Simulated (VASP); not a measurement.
# Ti3Sb (Pm-3n) in VASP: single point with PBE

Aim: the single point of Ti3Sb with PBE.

Program: VASP 6.6.1. These are calculated values, not measurements. Logs are shortened: lines on timing, memory, paths and dates and some standing lists are left out, and cuts for length are marked.

### 1 The structure

It takes space group Pm-3n (No. 223, cubic). The conventional cell has a = 5.231 Å, b = 5.231 Å, c = 5.231 Å, α = 90.00°, β = 90.00°, γ = 90.00°. Ti (site symmetry -4m2) has 2 Ti at 2.62 Å and 4 Sb at 2.92 Å as nearest neighbours. Sb (site symmetry m-3) has 12 Ti at 2.92 Å as nearest neighbours.

The cell comes from a database or a generator and needn't be the stable form of this composition.

### 2 Single point, PBE, collinear spin, typed start

Input file INCAR:

```
PREC     = Accurate       # precision mode
ENCUT    = 520            # plane-wave cutoff, eV
EDIFF    = 1E-6           # SCF threshold, eV
ISMEAR   = 0              # smearing method
SIGMA    = 0.1            # smearing width, eV
LREAL    = False          # projectors in reciprocal space
LASPH    = True           # aspherical terms in the spheres
NELM     = 150            # most SCF steps
ALGO     = Normal         # electronic algorithm
ISIF     = 2              # what is computed and relaxed
LWAVE    = False          # write WAVECAR
LCHARG   = False          # write CHGCAR
ISPIN    = 2              # spin polarisation
MAGMOM   = 1 1 1 1 1 1 0 0 # initial moments
LORBIT   = 11             # projections on sites
LMAXMIX  = 4              # l up to which the mixer works
GGA      = PE             # functional
NBANDS   = 55             # bands
```

Input file KPOINTS:

```
regular mesh
0
Gamma
  4 4 4
```

Input file POSCAR:

```
Ti3Sb
1.0
    5.2309589400      0.0000000000      0.0000000000
    0.0000000000      5.2309589400      0.0000000000
    0.0000000000      0.0000000000      5.2309589400
Ti Sb
6 2
Direct
    0.5000000000      0.2500000000      0.0000000000
    0.5000000000      0.7500000000      0.0000000000
    0.2500000000      0.0000000000      0.5000000000
    0.7500000000      0.0000000000      0.5000000000
    0.0000000000      0.5000000000      0.2500000000
    0.0000000000      0.5000000000      0.7500000000
    0.5000000000      0.5000000000      0.5000000000
    0.0000000000      0.0000000000      0.0000000000
```

Potentials or basis: VASP PAW PBE potentials, release 64 (Ti_sv, Sb).

Run with:

```bash
cat potpaw_PBE.64/Ti_sv/POTCAR potpaw_PBE.64/Sb/POTCAR > POTCAR
mpirun -np 1 vasp_std > vasp.out
```

OUTCAR:

```text
PREC = Accurate
   ENCUT = 520
   EDIFF = 1E-6
   ISMEAR = 0
   LREAL = False
   LASPH = True
   NELM = 150
   ISIF = 2
   ISPIN = 2
   LORBIT = 11
   GGA = PE

 ion  position               nearest neighbor table
   1  0.500  0.250  0.000-   2 2.62   2 2.62   8 2.92   7 2.92   7 2.92   8 2.92
   2  0.500  0.750  0.000-   1 2.62   1 2.62   8 2.92   7 2.92   7 2.92   8 2.92
   3  0.250  0.000  0.500-   4 2.62   4 2.62   8 2.92   8 2.92   7 2.92   7 2.92
   4  0.750  0.000  0.500-   3 2.62   3 2.62   8 2.92   8 2.92   7 2.92   7 2.92
   5  0.000  0.500  0.250-   6 2.62   6 2.62   8 2.92   7 2.92   8 2.92   7 2.92
   6  0.000  0.500  0.750-   5 2.62   5 2.62   8 2.92   7 2.92   8 2.92   7 2.92
   7  0.500  0.500  0.500-   1 2.92   2 2.92   3 2.92   4 2.92   5 2.92   6 2.92   1 2.92   2 2.92
                             3 2.92   4 2.92   5 2.92   6 2.92
   8  0.000  0.000  0.000-   1 2.92   2 2.92   3 2.92   4 2.92   5 2.92   6 2.92   3 2.92   4 2.92
                             5 2.92   6 2.92   1 2.92   2 2.92

  LATTYP: Found a simple cubic cell.
 ALAT       =     5.2309589400

  Lattice vectors:

 A1 = (   5.2309589400,   0.0000000000,   0.0000000000)
 A2 = (   0.0000000000,   5.2309589400,   0.0000000000)
 A3 = (   0.0000000000,   0.0000000000,   5.2309589400)

Analysis of symmetry for initial positions (statically):
=====================================================================
 Subroutine PRICEL returns:
 Original cell was already a primitive cell.

 Routine SETGRP: Setting up the symmetry group for a
 simple cubic supercell.

 Subroutine GETGRP returns: Found 48 space group operations
 (whereof 24 operations were pure point group operations)
 out of a pool of 48 trial point group operations.

The static configuration has the point symmetry T_h .
 The point group associated with its full space group is O_h .

Analysis of symmetry for dynamics (positions and initial velocities):
=====================================================================
 Subroutine PRICEL returns:
 Original cell was already a primitive cell.

 Routine SETGRP: Setting up the symmetry group for a
 simple cubic supercell.

 Subroutine GETGRP returns: Found 48 space group operations
 (whereof 24 operations were pure point group operations)
 out of a pool of 48 trial point group operations.

The dynamic configuration has the point symmetry T_h .
 The point group associated with its full space group is O_h .

Analysis of structural, dynamic, and magnetic symmetry:
=====================================================================
 Subroutine PRICEL returns:
 Original cell was already a primitive cell.

 Routine SETGRP: Setting up the symmetry group for a
 simple cubic supercell.

 Subroutine GETGRP returns: Found 48 space group operations
 (whereof 24 operations were pure point group operations)
 out of a pool of 48 trial point group operations.

The overall configuration has the point symmetry T_h .
 The point group associated with its full space group is O_h .

 Subroutine INISYM returns: Found 48 space group operations
 (whereof 24 operations are pure point group operations),
 and found     1 'primitive' translations

----------------------------------------------------------------------------------------

                                     Primitive cell

  volume of cell :     143.1344

  direct lattice vectors                    reciprocal lattice vectors
     5.230958940  0.000000000  0.000000000     0.191169537  0.000000000  0.000000000
     0.000000000  5.230958940  0.000000000     0.000000000  0.191169537  0.000000000
     0.000000000  0.000000000  5.230958940     0.000000000  0.000000000  0.191169537

  length of vectors
     5.230958940  5.230958940  5.230958940     0.191169537  0.191169537  0.191169537

  position of ions in fractional coordinates (direct lattice)
     0.500000000  0.250000000  0.000000000
     0.500000000  0.750000000  0.000000000
     0.250000000  0.000000000  0.500000000
     0.750000000  0.000000000  0.500000000
     0.000000000  0.500000000  0.250000000
     0.000000000  0.500000000  0.750000000
     0.500000000  0.500000000  0.500000000
     0.000000000  0.000000000  0.000000000

  ion indices of the primitive-cell ions
   primitive index   ion index
                 1           1
                 2           2
                 3           3
                 4           4
                 5           5
                 6           6
                 7           7
                 8           8

----------------------------------------------------------------------------------------

 KPOINTS: regular mesh

Automatic generation of k-mesh.
 Grid dimensions read from file:
 generate k-points for:    4    4    4

 Generating k-lattice:

  Cartesian coordinates                     Fractional coordinates (reciprocal lattice)
     0.047792384  0.000000000  0.000000000     0.250000000  0.000000000  0.000000000
     0.000000000  0.047792384  0.000000000     0.000000000  0.250000000  0.000000000
     0.000000000  0.000000000  0.047792384     0.000000000  0.000000000  0.250000000

  Length of vectors
     0.047792384  0.047792384  0.047792384

  Shift w.r.t. Gamma in fractional coordinates (k-lattice)
     0.000000000  0.000000000  0.000000000

 Subroutine IBZKPT returns following result:
 ===========================================

 Found     10 irreducible k-points:

 Following reciprocal coordinates:
            Coordinates               Weight
  0.000000  0.000000  0.000000      1.000000
  0.250000  0.000000  0.000000      6.000000
  0.500000  0.000000  0.000000      3.000000
  0.250000  0.250000  0.000000     12.000000
  0.500000  0.250000  0.000000     12.000000
  0.500000  0.500000  0.000000      3.000000
  0.250000  0.250000  0.250000      8.000000
  0.500000  0.250000  0.250000     12.000000
  0.500000  0.500000  0.250000      6.000000
  0.500000  0.500000  0.500000      1.000000
   k-points           NKPTS =     10   k-points in BZ     NKDIM =     10   number of bands    NBANDS=     55
   number of dos      NEDOS =    301   number of ions     NIONS =      8
   total plane-waves  NPLWV =  64000
   dimension x,y,z NGX =    40 NGY =   40 NGZ =   40
   dimension x,y,z NGXF=    80 NGYF=   80 NGZF=   80
   ions per type =               6   2
   NGX,Y,Z   is equivalent  to a cutoff of  12.71, 12.71, 12.71 a.u.
   NGXF,Y,Z  is equivalent  to a cutoff of  25.42, 25.42, 25.42 a.u.
 SYSTEM =  unknown system
   PREC   = accura    normal or accurate (medium, high low for compatibility)
   ISTART =      0    job   : 0-new  1-cont  2-samecut
   ICHARG =      2    charge: 1-file 2-atom 10-const
   ISPIN  =      2    spin polarized calculation?
   LNONCOLLINEAR =      F non collinear calculations
   LSORBIT =      F    spin-orbit coupling
   LASPH  =      T    aspherical Exc in radial PAW
   ENCUT  =  520.0 eV  38.22 Ry    6.18 a.u.   9.73  9.73  9.73*2*pi/ulx,y,z
   NELM   =    150;   NELMIN=  2; NELMDL= -5     # of ELM steps
   EDIFF  = 0.1E-05   stopping-criterion for ELM
   LREAL  =      F    real-space projection
   EDIFFG = 0.1E-04   stopping-criterion for IOM
   NSW    =      0    number of steps for IOM
   IBRION =     -1    ionic relax: 0-MD 1-quasi-New 2-CG
   NFREE  =      0    steps in history (QN), initial steepest desc. (CG)
   ISIF   =      2    stress and relaxation
   ISYM   =      2    0-nonsym 1-usesym 2-fastsym
   POTIM  = 0.5000    time-step for ionic-motion
   TEBEG  =    0.0;   TEEND  =   0.0 temperature during run
   PSTRESS=    0.0 pullay stress
   NELECT =      82.0000    total number of electrons
   NUPDOWN=      -1.0000    fix difference up-down
   EMIN   =  10.00;   EMAX   =-10.00  energy-range for DOS
   EFERMI =   0.00;   METHOD = LEGACY
   ISMEAR =     0;   SIGMA  =   0.10  broadening in eV -4-tet -1-fermi 0-gaus
   EFERMI_NEDOS =   21; number of points for ismear=-14 and -15
   IALGO  =     38    algorithm
   IMIX   =      4    mixing-type and parameters
     AMIX     =   0.40;   BMIX     =  1.00
     AMIX_MAG =   1.60;   BMIX_MAG =  1.00
  volume/ion in A,a.u.               =      17.89       120.74
  Fermi-wavevector in a.u.,A,eV,Ry     =   1.359664  2.569392 25.152888  1.848685
  Thomas-Fermi vector in A             =   2.486392
   LORBIT       =     11    0 simple, 1 ext, 2 COOP (PROOUT), +10 PAW based schemes
   GGA     = PE    functional components
   LHFCALC =     F    Hartree Fock is set to
   AEXX    =    0.0000 exact exchange contribution
   IVDW    =     0    specifies the selected vdW correction
   LEPSILON=     F    determine dielectric tensor
   LRPA    =     F    only Hartree local field effects (RPA)
 spin polarized calculation
 Gauss-broadening in eV      SIGMA  =   0.10
  energy-cutoff  :      520.00
  volume of cell :      143.13
 maximum number of plane-waves:      3900
 NGX is ok and might be reduce to    40
   NGX = 19   NGY = 19   NGZ = 19

 number of electron      81.9999966 magnetization      -0.0187604

 number of electron      81.9999966 magnetization       0.0115218

 Free energy of the ion-electron system (eV)
  ---------------------------------------------------
  ext. energy  EPLUGINS =         0.00000000
  ---------------------------------------------------
  free energy    TOTEN  =       -58.33669397 eV

  energy without entropy =      -58.25684650  energy(sigma->0) =      -58.29677023

 E-fermi :   9.5352     XC(G=0): -11.5374

 val. band max:        9.5027100340   @ k =   0.5000   0.2500   0.0000
 cond. band min:       9.5586942475   @ k =   0.2500   0.2500   0.0000
 fundamental gap:      0.0559842134
 Fermi energy:         9.5352127708

 spin component 1

 k-point     1 :       0.0000    0.0000    0.0000
  band No.  band energies     occupation
      1     -47.0913      1.00000
      2     -47.0528      1.00000
      3     -47.0528      1.00000
      4     -46.9345      1.00000
      5     -46.9345      1.00000
      6     -46.9345      1.00000
[... 45 lines left out ...]
     52      12.2154      0.00000
     53      12.4491      0.00000
[... 502 lines left out ...]
     52      11.7130      0.00000
     53      11.7130      0.00000
 Fermi energy:         9.5352127708

 spin component 2

 k-point     1 :       0.0000    0.0000    0.0000
  band No.  band energies     occupation
      1     -47.0901      1.00000
      2     -47.0516      1.00000
      3     -47.0516      1.00000
      4     -46.9333      1.00000
      5     -46.9333      1.00000
      6     -46.9333      1.00000
[... 45 lines left out ...]
     52      12.2174      0.00000
     53      12.4500      0.00000
[... 502 lines left out ...]
     52      11.7145      0.00000
     53      11.7145      0.00000
 [bands above 53 left out]

------------------------ aborting loop because EDIFF is reached ----------------------------------------

  FORCE on cell =-STRESS in cart. coord.  units (eV):
  Direction    XX          YY          ZZ          XY          YZ          ZX
  --------------------------------------------------------------------------------------
  -------------------------------------------------------------------------------------
  Total       -0.6143936     -0.6143936     -0.6143936      0.0000000     -0.0000000     -0.0000000
  in kB       -6.8772264     -6.8772264     -6.8772264      0.0000000     -0.0000000     -0.0000000
  external PRESSURE =      -6.8772264 kB  Pullay stress =       0.0000000 kB

 VOLUME and BASIS-vectors are now :
 -----------------------------------------------------------------------------
  energy-cutoff  :      520.00
  volume of cell :      143.13
      direct lattice vectors                 reciprocal lattice vectors
     5.230958940  0.000000000  0.000000000     0.191169537  0.000000000  0.000000000
     0.000000000  5.230958940  0.000000000     0.000000000  0.191169537  0.000000000
     0.000000000  0.000000000  5.230958940     0.000000000  0.000000000  0.191169537

 POSITION                                       TOTAL-FORCE (eV/Angst)
 -----------------------------------------------------------------------------------
      2.61548      1.30774      0.00000        -0.000000     -0.000000     -0.000000
      2.61548      3.92322      0.00000        -0.000000      0.000000      0.000000
      1.30774      0.00000      2.61548        -0.000000      0.000000     -0.000000
      3.92322      0.00000      2.61548         0.000000      0.000000      0.000000
      0.00000      2.61548      1.30774        -0.000000     -0.000000     -0.000000
      0.00000      2.61548      3.92322         0.000000      0.000000      0.000000
      2.61548      2.61548      2.61548        -0.000000     -0.000000     -0.000000
      0.00000      0.00000      0.00000        -0.000000     -0.000000     -0.000000
 -----------------------------------------------------------------------------------
    total drift:                                0.000000     -0.000000      0.000000

  FREE ENERGIE OF THE ION-ELECTRON SYSTEM (eV)
  ---------------------------------------------------
  free  energy   TOTEN  =       -58.3366939663 eV

  energy  without entropy=      -58.2568465011  energy(sigma->0) =      -58.29677023

 total charge

# of ion       s       p       d       tot
------------------------------------------
    1        2.196   6.109   1.977  10.282
    2        2.196   6.109   1.977  10.282
    3        2.196   6.109   1.977  10.282
    4        2.196   6.109   1.977  10.282
    5        2.196   6.109   1.977  10.282
    6        2.196   6.109   1.977  10.282
    7        1.066   1.398   0.078   2.542
    8        1.066   1.398   0.078   2.542
--------------------------------------------------
tot         15.308  39.448  12.020  66.776

 magnetization (x)

# of ion       s       p       d       tot
------------------------------------------
    1        0.000   0.000   0.001   0.001
    2        0.000   0.000   0.001   0.001
    3        0.000   0.000   0.001   0.001
    4        0.000   0.000   0.001   0.001
    5        0.000   0.000   0.001   0.001
    6        0.000   0.000   0.001   0.001
    7       -0.000  -0.000   0.000  -0.000
    8       -0.000  -0.000   0.000  -0.000
--------------------------------------------------
tot          0.000   0.000   0.007   0.008
```

Wall time 3.4 min (1 thread of Intel Xeon Platinum 8488C (Sapphire Rapids), shared host); peak memory 0.34 GiB.

Results:

```
Free energy                                           : -58.3367 eV
Pressure                                              : -0.7 GPa
Band gap on the k mesh                                : none (metal or under the smearing width)
Net moment                                            : 0.01 μB per cell
Valence electrons inside the program's atomic spheres : Ti 10.28; Sb 2.54
```
